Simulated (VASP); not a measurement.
# Rb2TlSbF6 (Fm-3m) in VASP: further runs

The runs below take Rb2TlSbF6 through single point, with PBEsol.

All numbers are computed with VASP 6.6.1; they aren't measurements. Logs are shortened: lines on timing, memory, paths and dates and some standing lists are left out, and cuts for length are marked.

### 1 The cell of the first run

The structure is cubic, space group Fm-3m (No. 225). Conventional cell: a = 9.571 Å, b = 9.571 Å, c = 9.571 Å, α = 90.00°, β = 90.00°, γ = 90.00°. Within 4.5 Å of Rb (site symmetry -43m) lie 12 F at 3.39 Å and 4 Sb at 4.14 Å and 4 Tl at 4.14 Å. Tl (site symmetry m-3m) has 6 F at 2.61 Å within 3.4 Å. Within 2.9 Å of Sb (site symmetry m-3m) lie 6 F at 2.18 Å. Within 2.9 Å of F (site symmetry 4mm) lie 1 Sb at 2.18 Å and 1 Tl at 2.61 Å.

### 2 Single point, PBEsol

Input file INCAR:

```
SYSTEM = Rb2TlSbF6
PREC = Accurate
ENCUT = 600
EDIFF = 1E-6
ISMEAR = 1
SIGMA = 0.01
LREAL = .FALSE.
LASPH = .TRUE.
NELM = 120
ALGO = Normal
ISIF = 2
LWAVE = .FALSE.
LCHARG = .FALSE.
GGA = PS
NBANDS = 50
GGA_COMPAT = .FALSE.
```

Input file KPOINTS:

```
regular mesh
0
G
  4 4 4
  0 0 0
```

Input file POSCAR:

```
Rb2TlSbF6
1.0
    0.0000000000      4.7854250727      4.7854250727
    4.7854250727      0.0000000000      4.7854250727
    4.7854250727      4.7854250727      0.0000000000
Rb Tl Sb F
2 1 1 6
Direct
    0.7500000268      0.7500000268      0.7500000268
    0.2499999732      0.2499999732      0.2499999732
    0.5000000000      0.5000000000      0.5000000000
    0.0000000000      0.0000000000      0.0000000000
    0.7723033297      0.2276967592      0.2276967592
    0.2276967592      0.2276967592      0.7723033297
    0.2276966703      0.7723032408      0.7723032408
    0.2276967592      0.7723033297      0.2276967592
    0.7723032408      0.2276966703      0.7723032408
    0.7723032408      0.7723032408      0.2276966703
```

Potentials or basis: VASP PAW PBE potentials, release 64 (Rb_sv, Tl_d, Sb, F).

On the command line:

```sh
cat potpaw_PBE.64/Rb_sv/POTCAR potpaw_PBE.64/Tl_d/POTCAR potpaw_PBE.64/Sb/POTCAR potpaw_PBE.64/F/POTCAR > POTCAR
mpirun -np 1 vasp_std > vasp.out
```

OUTCAR:

```text
SYSTEM = Rb2TlSbF6
   PREC = Accurate
   ENCUT = 600
   EDIFF = 1E-6
   ISMEAR = 1
   LREAL = .FALSE.
   LASPH = .TRUE.
   NELM = 120
   ISIF = 2
   GGA = PS

 ion  position               nearest neighbor table
   1  0.750  0.750  0.750-   7 3.39   9 3.39  10 3.39   5 3.39   8 3.39   5 3.39   6 3.39   6 3.39
                             8 3.39  10 3.39   7 3.39   9 3.39   4 4.14   3 4.14   3 4.14   3 4.14
   2  0.250  0.250  0.250-   5 3.39   6 3.39   8 3.39  10 3.39   7 3.39   9 3.39   9 3.39  10 3.39
                             7 3.39   6 3.39   8 3.39   5 3.39   4 4.14   3 4.14   3 4.14   3 4.14
   3  0.500  0.500  0.500-   5 2.61   6 2.61   7 2.61   8 2.61   9 2.61  10 2.61   2 4.14   2 4.14
                             2 4.14   1 4.14   1 4.14   1 4.14   2 4.14   1 4.14
   4  0.000  0.000  0.000-   5 2.18   6 2.18   7 2.18   8 2.18   9 2.18  10 2.18   1 4.14   2 4.14
                             1 4.14   1 4.14   1 4.14   2 4.14   2 4.14   2 4.14
   5  0.772  0.228  0.228-   4 2.18   3 2.61   2 3.39   1 3.39   1 3.39   2 3.39
   6  0.228  0.228  0.772-   4 2.18   3 2.61   2 3.39   1 3.39   1 3.39   2 3.39
   7  0.228  0.772  0.772-   4 2.18   3 2.61   1 3.39   2 3.39   2 3.39   1 3.39
   8  0.228  0.772  0.228-   4 2.18   3 2.61   2 3.39   1 3.39   1 3.39   2 3.39
   9  0.772  0.228  0.772-   4 2.18   3 2.61   1 3.39   2 3.39   2 3.39   1 3.39
  10  0.772  0.772  0.228-   4 2.18   3 2.61   1 3.39   2 3.39   2 3.39   1 3.39

  LATTYP: Found a face centered cubic cell.
 ALAT       =     9.5708501454

  Lattice vectors:

 A1 = (   0.0000000000,   4.7854250727,   4.7854250727)
 A2 = (   4.7854250727,   0.0000000000,   4.7854250727)
 A3 = (   4.7854250727,   4.7854250727,   0.0000000000)

Analysis of symmetry for initial positions (statically):
=====================================================================
 Subroutine PRICEL returns:
 Original cell was already a primitive cell.

 Routine SETGRP: Setting up the symmetry group for a
 face centered cubic supercell.

 Subroutine GETGRP returns: Found 48 space group operations
 (whereof 48 operations were pure point group operations)
 out of a pool of 48 trial point group operations.

The static configuration has the point symmetry O_h .

Analysis of symmetry for dynamics (positions and initial velocities):
=====================================================================
 Subroutine PRICEL returns:
 Original cell was already a primitive cell.

 Routine SETGRP: Setting up the symmetry group for a
 face centered cubic supercell.

 Subroutine GETGRP returns: Found 48 space group operations
 (whereof 48 operations were pure point group operations)
 out of a pool of 48 trial point group operations.

The dynamic configuration has the point symmetry O_h .

 Subroutine INISYM returns: Found 48 space group operations
 (whereof 48 operations are pure point group operations),
 and found     1 'primitive' translations

----------------------------------------------------------------------------------------

                                     Primitive cell

  volume of cell :     219.1753

  direct lattice vectors                    reciprocal lattice vectors
     0.000000000  4.785425073  4.785425073    -0.104483926  0.104483926  0.104483926
     4.785425073  0.000000000  4.785425073     0.104483926 -0.104483926  0.104483926
     4.785425073  4.785425073  0.000000000     0.104483926  0.104483926 -0.104483926

  length of vectors
     6.767613040  6.767613040  6.767613040     0.180971469  0.180971469  0.180971469

  position of ions in fractional coordinates (direct lattice)
     0.750000027  0.750000027  0.750000027
     0.249999973  0.249999973  0.249999973
     0.500000000  0.500000000  0.500000000
     0.000000000  0.000000000  0.000000000
     0.772303330  0.227696759  0.227696759
     0.227696759  0.227696759  0.772303330
     0.227696670  0.772303241  0.772303241
     0.227696759  0.772303330  0.227696759
     0.772303241  0.227696670  0.772303241
     0.772303241  0.772303241  0.227696670

  ion indices of the primitive-cell ions
   primitive index   ion index
                 1           1
                 2           2
                 3           3
                 4           4
                 5           5
                 6           6
                 7           7
                 8           8
                 9           9
                10          10

----------------------------------------------------------------------------------------

 KPOINTS: regular mesh

Automatic generation of k-mesh.
 Grid dimensions read from file:
 generate k-points for:    4    4    4

 Generating k-lattice:

  Cartesian coordinates                     Fractional coordinates (reciprocal lattice)
    -0.026120982  0.026120982  0.026120982     0.250000000  0.000000000  0.000000000
     0.026120982 -0.026120982  0.026120982     0.000000000  0.250000000  0.000000000
     0.026120982  0.026120982 -0.026120982     0.000000000  0.000000000  0.250000000

  Length of vectors
     0.045242867  0.045242867  0.045242867

  Shift w.r.t. Gamma in fractional coordinates (k-lattice)
     0.000000000  0.000000000  0.000000000

 Subroutine IBZKPT returns following result:
 ===========================================

 Found      8 irreducible k-points:

 Following reciprocal coordinates:
            Coordinates               Weight
  0.000000  0.000000  0.000000      1.000000
  0.250000  0.000000  0.000000      8.000000
  0.500000  0.000000  0.000000      4.000000
  0.250000  0.250000  0.000000      6.000000
  0.500000  0.250000  0.000000     24.000000
 -0.250000  0.250000  0.000000     12.000000
  0.500000  0.500000  0.000000      3.000000
 -0.250000  0.500000  0.250000      6.000000
   k-points           NKPTS =      8   k-points in BZ     NKDIM =      8   number of bands    NBANDS=     50
   number of dos      NEDOS =    301   number of ions     NIONS =     10
   total plane-waves  NPLWV = 157464
   dimension x,y,z NGX =    54 NGY =   54 NGZ =   54
   dimension x,y,z NGXF=   108 NGYF=  108 NGZF=  108
   ions per type =               2   1   1   6
   NGX,Y,Z   is equivalent  to a cutoff of  13.27, 13.27, 13.27 a.u.
   NGXF,Y,Z  is equivalent  to a cutoff of  26.53, 26.53, 26.53 a.u.
 SYSTEM =  Rb2TlSbF6
   PREC   = accura    normal or accurate (medium, high low for compatibility)
   ISTART =      0    job   : 0-new  1-cont  2-samecut
   ICHARG =      2    charge: 1-file 2-atom 10-const
   ISPIN  =      1    spin polarized calculation?
   LNONCOLLINEAR =      F non collinear calculations
   LSORBIT =      F    spin-orbit coupling
   LASPH  =      T    aspherical Exc in radial PAW
   ENCUT  =  600.0 eV  44.10 Ry    6.64 a.u.  13.52 13.52 13.52*2*pi/ulx,y,z
   NELM   =    120;   NELMIN=  2; NELMDL= -5     # of ELM steps
   EDIFF  = 0.1E-05   stopping-criterion for ELM
   LREAL  =      F    real-space projection
   EDIFFG = 0.1E-04   stopping-criterion for IOM
   NSW    =      0    number of steps for IOM
   IBRION =     -1    ionic relax: 0-MD 1-quasi-New 2-CG
   NFREE  =      0    steps in history (QN), initial steepest desc. (CG)
   ISIF   =      2    stress and relaxation
   ISYM   =      2    0-nonsym 1-usesym 2-fastsym
   POTIM  = 0.5000    time-step for ionic-motion
   TEBEG  =    0.0;   TEEND  =   0.0 temperature during run
   PSTRESS=    0.0 pullay stress
   NELECT =      78.0000    total number of electrons
   NUPDOWN=      -1.0000    fix difference up-down
   EMIN   =  10.00;   EMAX   =-10.00  energy-range for DOS
   EFERMI =   0.00;   METHOD = LEGACY
   ISMEAR =     1;   SIGMA  =   0.01  broadening in eV -4-tet -1-fermi 0-gaus
   EFERMI_NEDOS =   21; number of points for ismear=-14 and -15
   IALGO  =     38    algorithm
   IMIX   =      4    mixing-type and parameters
     AMIX     =   0.40;   BMIX     =  1.00
     AMIX_MAG =   1.60;   BMIX_MAG =  1.00
  volume/ion in A,a.u.               =      21.92       147.91
  Fermi-wavevector in a.u.,A,eV,Ry     =   1.160137  2.192341 18.312316  1.345917
  Thomas-Fermi vector in A             =   2.296722
   LORBIT       =      0    0 simple, 1 ext, 2 COOP (PROOUT), +10 PAW based schemes
   GGA     = PS    functional components
   LHFCALC =     F    Hartree Fock is set to
   AEXX    =    0.0000 exact exchange contribution
   IVDW    =     0    specifies the selected vdW correction
   LEPSILON=     F    determine dielectric tensor
   LRPA    =     F    only Hartree local field effects (RPA)
 non-spin polarized calculation
 Methfessel and Paxton  Order N= 1 SIGMA  =   0.01
  energy-cutoff  :      600.00
  volume of cell :      219.18
 maximum number of plane-waves:      7391
   NGX = 27   NGY = 27   NGZ = 27

 number of electron      78.0000011 magnetization

 Free energy of the ion-electron system (eV)
  ---------------------------------------------------
  ext. energy  EPLUGINS =         0.00000000
  ---------------------------------------------------
  free energy    TOTEN  =       -44.46909812 eV

  energy without entropy =      -44.46909812  energy(sigma->0) =      -44.46909812

 E-fermi :   2.0484     XC(G=0):  -8.3436

 val. band max:        1.9989444825   @ k =   0.0000   0.0000   0.0000
 cond. band min:       4.2934667790   @ k =   0.0000   0.0000   0.0000
 fundamental gap:      2.2945222965
 Fermi energy:         2.0483889848

 k-point     1 :       0.0000    0.0000    0.0000
  band No.  band energies     occupation
      1     -25.2881      2.00000
      2     -25.2768      2.00000
      3     -21.5428      2.00000
      4     -21.2452      2.00000
      5     -21.2452      2.00000
      6     -21.2452      2.00000
[... 42 lines left out ...]
     49       8.4486      0.00000
     50       8.7656      0.00000
[... 369 lines left out ...]
     49       8.3737      0.00000
     50       8.4448      0.00000

------------------------ aborting loop because EDIFF is reached ----------------------------------------

  FORCE on cell =-STRESS in cart. coord.  units (eV):
  Direction    XX          YY          ZZ          XY          YZ          ZX
  --------------------------------------------------------------------------------------
  -------------------------------------------------------------------------------------
  Total       -0.4998995     -0.4998995     -0.4998995     -0.0000000      0.0000000      0.0000000
  in kB       -3.6542791     -3.6542791     -3.6542791     -0.0000000      0.0000000      0.0000000
  external PRESSURE =      -3.6542791 kB  Pullay stress =       0.0000000 kB

 VOLUME and BASIS-vectors are now :
 -----------------------------------------------------------------------------
  energy-cutoff  :      600.00
  volume of cell :      219.18
      direct lattice vectors                 reciprocal lattice vectors
     0.000000000  4.785425073  4.785425073    -0.104483926  0.104483926  0.104483926
     4.785425073  0.000000000  4.785425073     0.104483926 -0.104483926  0.104483926
     4.785425073  4.785425073  0.000000000     0.104483926  0.104483926 -0.104483926

 POSITION                                       TOTAL-FORCE (eV/Angst)
 -----------------------------------------------------------------------------------
      7.17814      7.17814      7.17814         0.000000      0.000000      0.000000
      2.39271      2.39271      2.39271        -0.000000      0.000000      0.000000
      4.78543      4.78543      4.78543        -0.000000      0.000000     -0.000000
      0.00000      0.00000      0.00000        -0.000000      0.000000      0.000000
      2.17925      4.78543      4.78543        -0.021987      0.000000      0.000000
      4.78543      4.78543      2.17925        -0.000000      0.000000     -0.021987
      7.39160      4.78542      4.78542         0.021987      0.000000      0.000000
      4.78543      2.17925      4.78543        -0.000000     -0.021987     -0.000000
      4.78542      7.39160      4.78542         0.000000      0.021987      0.000000
      4.78542      4.78542      7.39160         0.000000      0.000000      0.021987
 -----------------------------------------------------------------------------------
    total drift:                                0.000000      0.000000      0.000000

  FREE ENERGIE OF THE ION-ELECTRON SYSTEM (eV)
  ---------------------------------------------------
  free  energy   TOTEN  =       -44.4690981158 eV

  energy  without entropy=      -44.4690981158  energy(sigma->0) =      -44.46909812
```

Run time: 2.3 min. Hardware: 1 thread of Intel Xeon 8481C, shared host; peak memory 0.46 GiB.

What came out:

| Property | Result |
| --- | --- |
| Free energy | -44.4691 eV |
| Pressure | -0.4 GPa |
| Largest force | 0.022 eV/Å |
| Band gap on the k mesh | 2.29 eV |

Forces on the atoms (eV/Å):
```
Rb   0.000  0.000  0.000
Rb   0.000  0.000  0.000
Tl   0.000  0.000  0.000
Sb   0.000  0.000  0.000
F   -0.022  0.000  0.000
F    0.000  0.000 -0.022
F    0.022  0.000  0.000
F    0.000 -0.022  0.000
F    0.000  0.022  0.000
F    0.000  0.000  0.022
```

Caveat: the PAW data sets were made with another functional, which shifts forces and pressure a little; spin-orbit coupling is left out, which moves the levels of the heavy elements.

### 3 Single point, PBEsol

This run uses another cell than the first one, of 23.06 Å³/atom.

Input file INCAR:

```
  PREC = Accurate
  ENCUT = 600
  EDIFF = 1E-6
  ISMEAR = 1
  SIGMA = 0.01
  LREAL = False
  LASPH = True
  NELM = 120
  ALGO = Normal
  ISIF = 2
  LWAVE = False
  LCHARG = False
  GGA = PS
  NBANDS = 50
  GGA_COMPAT = False
```

Input file KPOINTS:

```
Automatic mesh
0
Gamma
  4 4 4
```

Input file POSCAR:

```
Rb2TlSbF6
1.0
    0.0000000000      4.8672720000      4.8672720000
    4.8672720000      0.0000000000      4.8672720000
    4.8672720000      4.8672720000      0.0000000000
Rb Tl Sb F
2 1 1 6
Direct
    0.7500000000      0.7500000000      0.7500000000
    0.2500000000      0.2500000000      0.2500000000
    0.5000000000      0.5000000000      0.5000000000
    0.0000000000      0.0000000000      0.0000000000
    0.7738120000      0.2261880000      0.2261880000
    0.2261880000      0.2261880000      0.7738120000
    0.2261880000      0.7738120000      0.7738120000
    0.2261880000      0.7738120000      0.2261880000
    0.7738120000      0.2261880000      0.7738120000
    0.7738120000      0.7738120000      0.2261880000
```

Potentials or basis: VASP PAW PBE potentials, release 64 (Rb_sv, Tl_d, Sb, F).

On the command line:

```sh
cat potpaw_PBE.64/Rb_sv/POTCAR potpaw_PBE.64/Tl_d/POTCAR potpaw_PBE.64/Sb/POTCAR potpaw_PBE.64/F/POTCAR > POTCAR
mpirun -np 1 vasp_std > vasp.out
```

Wall time 2.6 min (1 thread of Intel Xeon 8481C, shared host); peak memory 0.49 GiB.

The run converged. Its results:

```
Free energy            : -44.4045 eV
Pressure               : -2.0 GPa
Largest force          : 0.123 eV/Å
Band gap on the k mesh : 2.50 eV
```

Forces on the atoms (eV/Å):
```
Rb   0.000  0.000  0.000
Rb   0.000  0.000  0.000
Tl   0.000  0.000  0.000
Sb   0.000  0.000  0.000
F   -0.123  0.000  0.000
F    0.000  0.000 -0.123
F    0.123  0.000  0.000
F    0.000 -0.123  0.000
F    0.000  0.123  0.000
F    0.000  0.000  0.123
```

Levels at points of the mesh, in eV from the valence-band top:
```tsv
k point	band 35	band 36	band 37	band 38	band 39	band 40	band 41	band 42	band 43	band 44
(0.00, 0.00, 0.00)	-4.09	-3.77	-3.77	-3.77	0.00	2.50	2.50	2.50	3.42	5.09
(0.50, 0.00, 0.00)	-3.87	-3.87	-3.84	-2.70	-1.51	3.54	3.75	3.79	3.79	3.97
(0.50, 0.50, 0.00)	-3.92	-3.92	-3.78	-2.37	-0.82	2.51	3.00	3.00	4.95	5.03
```

Caveat: the PAW data sets were made with another functional, which shifts forces and pressure a little; spin-orbit coupling is left out, which moves the levels of the heavy elements. A k mesh can miss the band edges.
